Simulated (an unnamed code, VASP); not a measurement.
**Cross-check of SmS between VASP and the unnamed code**

One calculation is typed for both programs; each brings its own data sets and cutoff. How far apart do they land?

Calculated with the unnamed code; plane waves, with VASP 6.6.1 beside it; zone-centre phonons at PBE, DFT+U.

In doubt: a part-filled 4f shell, where there is one, can sit in one of many states, so energies may not be the lowest and differences between runs may mislead; derivatives with an open 4f shell can jump between states, which bears on forces and vibrations.

**1. Starting point**

Symmetry: Fm-3m, No. 225, cubic system. The conventional cell has a = 6.004 Å, b = 6.004 Å, c = 6.004 Å, α = 90.00°, β = 90.00°, γ = 90.00°. Sm has 6 S at 3.00 Å nearest. Nearest to S lie 6 Sm at 3.00 Å. Farther neighbours and most contacts between anions are not listed.

Coordinates:

```xyz
2
Lattice="0.0000 3.0021 3.0021 3.0021 0.0000 3.0021 3.0021 3.0021 0.0000" Properties=species:S:1:pos:R:3 pbc="T T T"
Sm    3.0021    3.0021    3.0021
S     0.0000    0.0000    0.0000
```

**2. VASP: zone-centre phonons, PBE, DFT+U**

Second derivatives magnify differences that forces hide, and they need a tight electronic threshold.

Lines of VASP's logs that name or quote its potential files are left out.

The input, INCAR:

```
SYSTEM = SmS
PREC = Accurate
ENCUT = 450
EDIFF = 1E-08
NELM = 150
ISMEAR = 1
SIGMA = 0.15
LREAL = .FALSE.
ALGO = Normal
GGA = PE
NBANDS = 18
ISPIN = 2
MAGMOM = 5 0
LDAU = .TRUE.
LDAUTYPE = 2
LDAUL = 3 -1
LDAUU = 6 0
LDAUJ = 0 0
LDAUPRINT = 1
LASPH = .TRUE.
LMAXMIX = 6
AMIX = 0.2
BMIX = 1E-04
AMIX_MAG = 0.8
BMIX_MAG = 1E-04
LORBIT = 11
LWAVE = .FALSE.
LCHARG = .FALSE.
KPAR = 4
IBRION = 6
NFREE = 2
POTIM = 0.015
NSW = 1
ISIF = 2
```

The input, POSCAR:

```
SmS
1.0
    0.0000000000      3.0020856513      3.0020856513
    3.0020856513      0.0000000000      3.0020856513
    3.0020856513      3.0020856513      0.0000000000
Sm S
1 1
Direct
    0.5000000000      0.5000000000      0.5000000000
    0.0000000000      0.0000000000      0.0000000000
```

The input, KPOINTS:

```
Automatic mesh
0
Gamma
14 14 14
0 0 0
```

PAW data sets: Sm and S (PBE family, release 64).

Launch:

```console
mpirun -np 4 vasp_std
```

Numbers of over 12 decimals in the logs are rounded to 6 here.

The log of the run:

```text
[banner, memory and clock lines left out]
running    4 mpi-ranks, on    1 nodes
 distrk:  each k-point on    1 cores,    4 groups
 distr:  one band on    1 cores,    1 groups

 POSCAR found type information on POSCAR SmS
 POSCAR found :  2 types and       2 ions
 LDA part: xc-table for (Slater+PW92), standard interpolation
 POSCAR, INCAR and KPOINTS ok, starting setup
 FFT: planning ... GRIDC
 FFT: planning ... GRID_SOFT
 FFT: planning ... GRID
 WAVECAR not read
 entering main loop
       N       E                     dE             d eps       ncg     rms          rms(c)
DAV:   1     0.141817213935E+03    0.14182E+03   -0.75182E+03  9242   0.395E+03
DAV:   2     0.141334626202E+02   -0.12768E+03   -0.11578E+03  9570   0.321E+02
DAV:   3    -0.697862966761E+01   -0.21112E+02   -0.20689E+02 12160   0.136E+02
DAV:   4    -0.894899901465E+01   -0.19704E+01   -0.19236E+01 14578   0.320E+01
DAV:   5    -0.909813995966E+01   -0.14914E+00   -0.14879E+00 12564   0.801E+00    0.303E+01
DAV:   6    -0.145720124421E+02   -0.54739E+01   -0.45750E+00 13420   0.320E+01    0.170E+01
DAV:   7    -0.149983962014E+02   -0.42638E+00   -0.28161E+00 11580   0.309E+01    0.122E+01
DAV:   8    -0.161328430833E+02   -0.11344E+01   -0.37013E-01 13456   0.131E+01    0.969E+00
DAV:   9    -0.165528342932E+02   -0.41999E+00   -0.28292E-01 13594   0.114E+01    0.873E+00
DAV:  10    -0.166176789888E+02   -0.64845E-01   -0.22172E-02 13704   0.274E+00    0.693E+00
DAV:  11    -0.167172118246E+02   -0.99533E-01   -0.25123E-02 13430   0.307E+00    0.337E+00
DAV:  12    -0.167665823682E+02   -0.49371E-01   -0.11201E-02 14016   0.217E+00    0.148E+00
DAV:  13    -0.167805298373E+02   -0.13947E-01   -0.68176E-03 13220   0.217E+00    0.470E-01
DAV:  14    -0.167807331877E+02   -0.20335E-03   -0.84471E-04 14362   0.342E-01    0.335E-01
DAV:  15    -0.167810114007E+02   -0.27821E-03   -0.85291E-05 11896   0.774E-02    0.286E-01
DAV:  16    -0.167815814675E+02   -0.57007E-03   -0.74660E-05 14372   0.144E-01    0.157E-01
DAV:  17    -0.167818659096E+02   -0.28444E-03   -0.82064E-05 13694   0.202E-01    0.103E-01
DAV:  18    -0.167818723406E+02   -0.64310E-05   -0.16345E-05 13556   0.581E-02    0.661E-02
DAV:  19    -0.167818731863E+02   -0.84576E-06   -0.29110E-06 12744   0.107E-02    0.802E-02
DAV:  20    -0.167818771882E+02   -0.40019E-05   -0.18728E-06 13614   0.275E-02    0.720E-02
DAV:  21    -0.167818766075E+02    0.58073E-06   -0.89369E-07 13282   0.202E-02    0.534E-02
DAV:  22    -0.167818770090E+02   -0.40151E-06   -0.13602E-07 13768   0.544E-03    0.391E-02
DAV:  23    -0.167818773714E+02   -0.36241E-06   -0.85989E-08 11328   0.614E-03    0.224E-02
DAV:  24    -0.167818773733E+02   -0.19058E-08   -0.28507E-08 10834   0.181E-03
   1 F= -.16781877E+02 E0= -.16782559E+02  d E =0.204359E-02  mag=     6.0000
[...]
2 F= -.16781590E+02 E0= -.16782272E+02  d E =0.204386E-02  mag=     6.0000
[...]
3 F= -.16781590E+02 E0= -.16782272E+02  d E =0.204386E-02  mag=     6.0000
[...]
4 F= -.16781589E+02 E0= -.16782270E+02  d E =0.204386E-02  mag=     6.0000
 Finite differences progress:
  Degree of freedom:   2/  2
  Displacement:        1/  2
  Total:               3/  4
 bond charge predicted
       N       E                     dE             d eps       ncg     rms          rms(c)
DAV:   1    -0.167761995556E+02    0.53891E-02   -0.63111E-01 17740   0.294E+00    0.270E-01
DAV:   2    -0.167818155376E+02   -0.56160E-02   -0.57899E-02 32436   0.240E+00    0.139E-01
DAV:   3    -0.167817318568E+02    0.83681E-04   -0.98511E-04 25228   0.159E-01    0.937E-02
DAV:   4    -0.167815720707E+02    0.15979E-03   -0.84176E-04 27470   0.179E-01    0.540E-02
DAV:   5    -0.167815869602E+02   -0.14890E-04   -0.15314E-04 26182   0.681E-02    0.366E-02
DAV:   6    -0.167815929521E+02   -0.59919E-05   -0.30198E-05 32142   0.404E-02    0.254E-02
DAV:   7    -0.167815878519E+02    0.51002E-05   -0.21305E-05 27422   0.306E-02    0.851E-03
DAV:   8    -0.167815885919E+02   -0.73993E-06   -0.63491E-06 27748   0.165E-02    0.679E-03
DAV:   9    -0.167815886220E+02   -0.30112E-07   -0.97475E-07 29678   0.603E-03    0.429E-03
DAV:  10    -0.167815886725E+02   -0.50539E-07   -0.36899E-07 29774   0.448E-03    0.390E-03
DAV:  11    -0.167815886795E+02   -0.70199E-08   -0.69078E-08 26684   0.177E-03
   5 F= -.16781589E+02 E0= -.16782270E+02  d E =0.204387E-02  mag=     6.0000
 Finite differences progress:
  Degree of freedom:   2/  2
  Displacement:        2/  2
  Total:               4/  4
```

From OUTCAR (step 2):

```text
ion  position               nearest neighbor table
   1  0.500  0.500  0.500-   2 3.00   2 3.00   2 3.00   2 3.00   2 3.00   2 3.00
   2  0.000  0.000  0.000-   1 3.00   1 3.00   1 3.00   1 3.00   1 3.00   1 3.00

  LATTYP: Found a face centered cubic cell.
 ALAT       =     6.0041713026

 Subroutine GETGRP returns: Found 48 space group operations
 (whereof 48 operations were pure point group operations)

The static configuration has the point symmetry O_h .

 Found    104 irreducible k-points:

   k-points           NKPTS =    104   k-points in BZ     NKDIM =    104   number of bands    NBANDS=     18

   dimension x,y,z NGX =    30 NGY =   30 NGZ =   30
   dimension x,y,z NGXF=    60 NGYF=   60 NGZF=   60

   ENCUT  =  450.0 eV  33.07 Ry    5.75 a.u.   7.34  7.34  7.34*2*pi/ulx,y,z

   NELECT =      22.0000    total number of electrons

 k-points in reciprocal lattice and weights: Automatic mesh
   0.00000000  0.00000000  0.00000000       0.000
   0.07142857  0.00000000  0.00000000       0.003
   0.14285714  0.00000000  0.00000000       0.003
   0.21428571  0.00000000  0.00000000       0.003
   0.28571429  0.00000000  0.00000000       0.003
   0.35714286  0.00000000  0.00000000       0.003
   0.42857143  0.00000000  0.00000000       0.003
   0.50000000  0.00000000  0.00000000       0.001
   0.07142857  0.07142857  0.00000000       0.002
[...]
1 -38.1950       2 -87.6142

 E-fermi :   3.6449

 spin component 1
 k-point     1 :       0.0000    0.0000    0.0000
  band No.  band energies     occupation
    ...
      7       1.3525      1.00000
      8       1.3526      1.00000
      9       2.8269      1.00000
     10       2.8270      1.00000
     11       2.8270      1.00000
     12       3.6949      0.23439
     13       3.6949      0.23435
     14       3.6949      0.23414
     15       5.2371     -0.00000
     16       5.5073     -0.00000
    ...

 k-point     2 :       0.0714    0.0000    0.0000
  band No.  band energies     occupation
    ...
     10       2.8195      1.00000
     11       2.8272      1.00000
     12       3.5986      0.74781
     13       3.6306      0.58026
     14       3.6309      0.57814
     15       5.4196     -0.00000
     16       5.6019     -0.00000
     17       5.6044     -0.00000
     18       5.6258     -0.00000

 k-point     3 :       0.1429    0.0000    0.0000
  band No.  band energies     occupation
    ...
     10       2.7998      1.00000
     11       2.8279      1.00000
     12       3.4416      1.03329
     13       3.4967      1.02381
     14       3.4970      1.02359
     15       5.5197     -0.00000
     16       5.8681     -0.00000
     17       5.8683     -0.00000
     18       6.2405     -0.00000

 k-point     4 :       0.2143    0.0000    0.0000
  band No.  band energies     occupation
    ...
     10       2.7744      1.00000
     11       2.8288      1.00000
     12       3.3174      1.00423
     13       3.3714      1.01357
     14       3.3716      1.01361
     15       5.6642     -0.00000
     16       6.2689     -0.00000
     17       6.2690     -0.00000
     18       7.0315      0.00000

 k-point     5 :       0.2857    0.0000    0.0000
  band No.  band energies     occupation
    ...
     10       2.7499      1.00000
     11       2.8298      1.00000
     12       3.2315      1.00034
     13       3.2812      1.00161
     14       3.2813      1.00162
     15       5.9224     -0.00000
     16       6.7802      0.00000
     17       6.7803      0.00000
     18       7.7705      0.00000

 k-point     6 :       0.3571    0.0000    0.0000
  band No.  band energies     occupation
    ...
     10       2.7304      1.00000
     11       2.8307      1.00000
     12       3.1771      1.00005
     13       3.2243      1.00027
     14       3.2243      1.00027
     15       6.3080     -0.00000
     16       7.3548      0.00000
     17       7.3549      0.00000
     18       8.1662      0.00000

  Total        0.0126862      0.0078034      0.0078034      0.0000000      0.0000000      0.0000000
  in kB        0.3756154      0.2310455      0.2310455      0.0000000      0.0000000      0.0000000
  external PRESSURE =       0.2792354 kB  Pullay stress =       0.0000000 kB

  energy-cutoff  :      450.00
  volume of cell :       54.11
      direct lattice vectors                 reciprocal lattice vectors
     0.000000000  3.002085651  3.002085651    -0.166550878  0.166550878  0.166550878
     3.002085651  0.000000000  3.002085651     0.166550878 -0.166550878  0.166550878
     3.002085651  3.002085651  0.000000000     0.166550878  0.166550878 -0.166550878

 POSITION                                       TOTAL-FORCE (eV/Angst)
 -----------------------------------------------------------------------------------
      3.00209      3.00209      3.00209        -0.038409      0.000000      0.000000
     -0.01500      0.00000      0.00000         0.038409      0.000000      0.000000
 -----------------------------------------------------------------------------------
    total drift:                                0.000046      0.000000     -0.000000

  FREE ENERGIE OF THE ION-ELECTRON SYSTEM (eV)
  ---------------------------------------------------
  free  energy   TOTEN  =       -16.7815886795 eV

  energy  without entropy=      -16.7836325499  energy(sigma->0) =      -16.78226997

 Eigenvectors and eigenvalues of the dynamical matrix
 ----------------------------------------------------

   1 f  =    4.868341 THz    30.588691 2PiTHz  162.390390 cm-1    20.133833 meV
             X         Y         Z           dx          dy          dz
      3.002086  3.002086  3.002086     0.000000    0.000000   -0.418698
      0.000000  0.000000  0.000000     0.000000    0.000000    0.908126

   2 f  =    4.868341 THz    30.588691 2PiTHz  162.390390 cm-1    20.133833 meV
             X         Y         Z           dx          dy          dz
      3.002086  3.002086  3.002086    -0.296064   -0.296064   -0.000000
      0.000000  0.000000  0.000000     0.642142    0.642142   -0.000000

   3 f  =    4.868341 THz    30.588691 2PiTHz  162.390390 cm-1    20.133833 meV
             X         Y         Z           dx          dy          dz
      3.002086  3.002086  3.002086    -0.296064    0.296064   -0.000000
      0.000000  0.000000  0.000000     0.642142   -0.642142    0.000000

   4 f/i=    0.002991 THz     0.018792 2PiTHz    0.099765 cm-1     0.012369 meV
             X         Y         Z           dx          dy          dz
      3.002086  3.002086  3.002086    -0.901844   -0.099637    0.037962
      0.000000  0.000000  0.000000    -0.415802   -0.045939    0.017503

   5 f/i=    0.002991 THz     0.018792 2PiTHz    0.099765 cm-1     0.012369 meV
             X         Y         Z           dx          dy          dz
      3.002086  3.002086  3.002086     0.104097   -0.752793    0.497150
      0.000000  0.000000  0.000000     0.047995   -0.347081    0.229215

   6 f/i=    0.002991 THz     0.018792 2PiTHz    0.099765 cm-1     0.012369 meV
             X         Y         Z           dx          dy          dz
      3.002086  3.002086  3.002086    -0.023077    0.498063    0.759008
      0.000000  0.000000  0.000000    -0.010640    0.229636    0.349946

 ELASTIC MODULI CONTR FROM IONIC RELAXATION (kBar)
 Direction    XX          YY          ZZ          XY          YZ          ZX
 --------------------------------------------------------------------------------
 XX           0.0000      0.0000      0.0000      0.0000      0.0000      0.0000
 YY           0.0000      0.0000      0.0000      0.0000      0.0000      0.0000
 ZZ           0.0000      0.0000      0.0000      0.0000      0.0000      0.0000
 XY           0.0000      0.0000      0.0000      0.0000      0.0000      0.0000
 YZ           0.0000      0.0000      0.0000      0.0000      0.0000      0.0000
 ZX           0.0000      0.0000      0.0000      0.0000      0.0000      0.0000
 --------------------------------------------------------------------------------

 total charge
# of ion       s       p       d       f       tot
--------------------------------------------------
    1        2.027   5.707   0.242   5.805  13.781
    2        1.317   2.442   0.000   0.000   3.759
--------------------------------------------------
tot          3.344   8.149   0.242   5.805  17.540

 magnetization (x)
# of ion       s       p       d       f       tot
--------------------------------------------------
    1       -0.022  -0.102   0.048   5.786   5.710
    2       -0.006  -0.057   0.000   0.000  -0.063
--------------------------------------------------
tot         -0.028  -0.159   0.048   5.786   5.647

[... 6 further parts left out ...]
```

CONTCAR:

```
SmS
   1.00000000000000
     0.0000000000000000    3.0020856512999998    3.0020856512999998
     3.0020856512999998    0.0000000000000000    3.0020856512999998
     3.0020856512999998    3.0020856512999998    0.0000000000000000
  Sm              S
     1     1
Direct
     0.5000000000000000    0.5000000000000000    0.5000000000000000
     0.0024982631647276   -0.0024982631647276   -0.0024982631647276
```

[end of part 1 of 2]

[Lines on the potential files, build, host, timing and source positions are cut from VASP's logs without a mark.]

[Logs are printed without paths, hosts, clocks, repeated set-up lines and the standing remarks that a program may print on its own settings, such as how far it seeks lower states.]

[Hosts, paths, dates, database ids (printed as entryN), source tags and the programs' standing remarks are cut or masked in the printed files.]
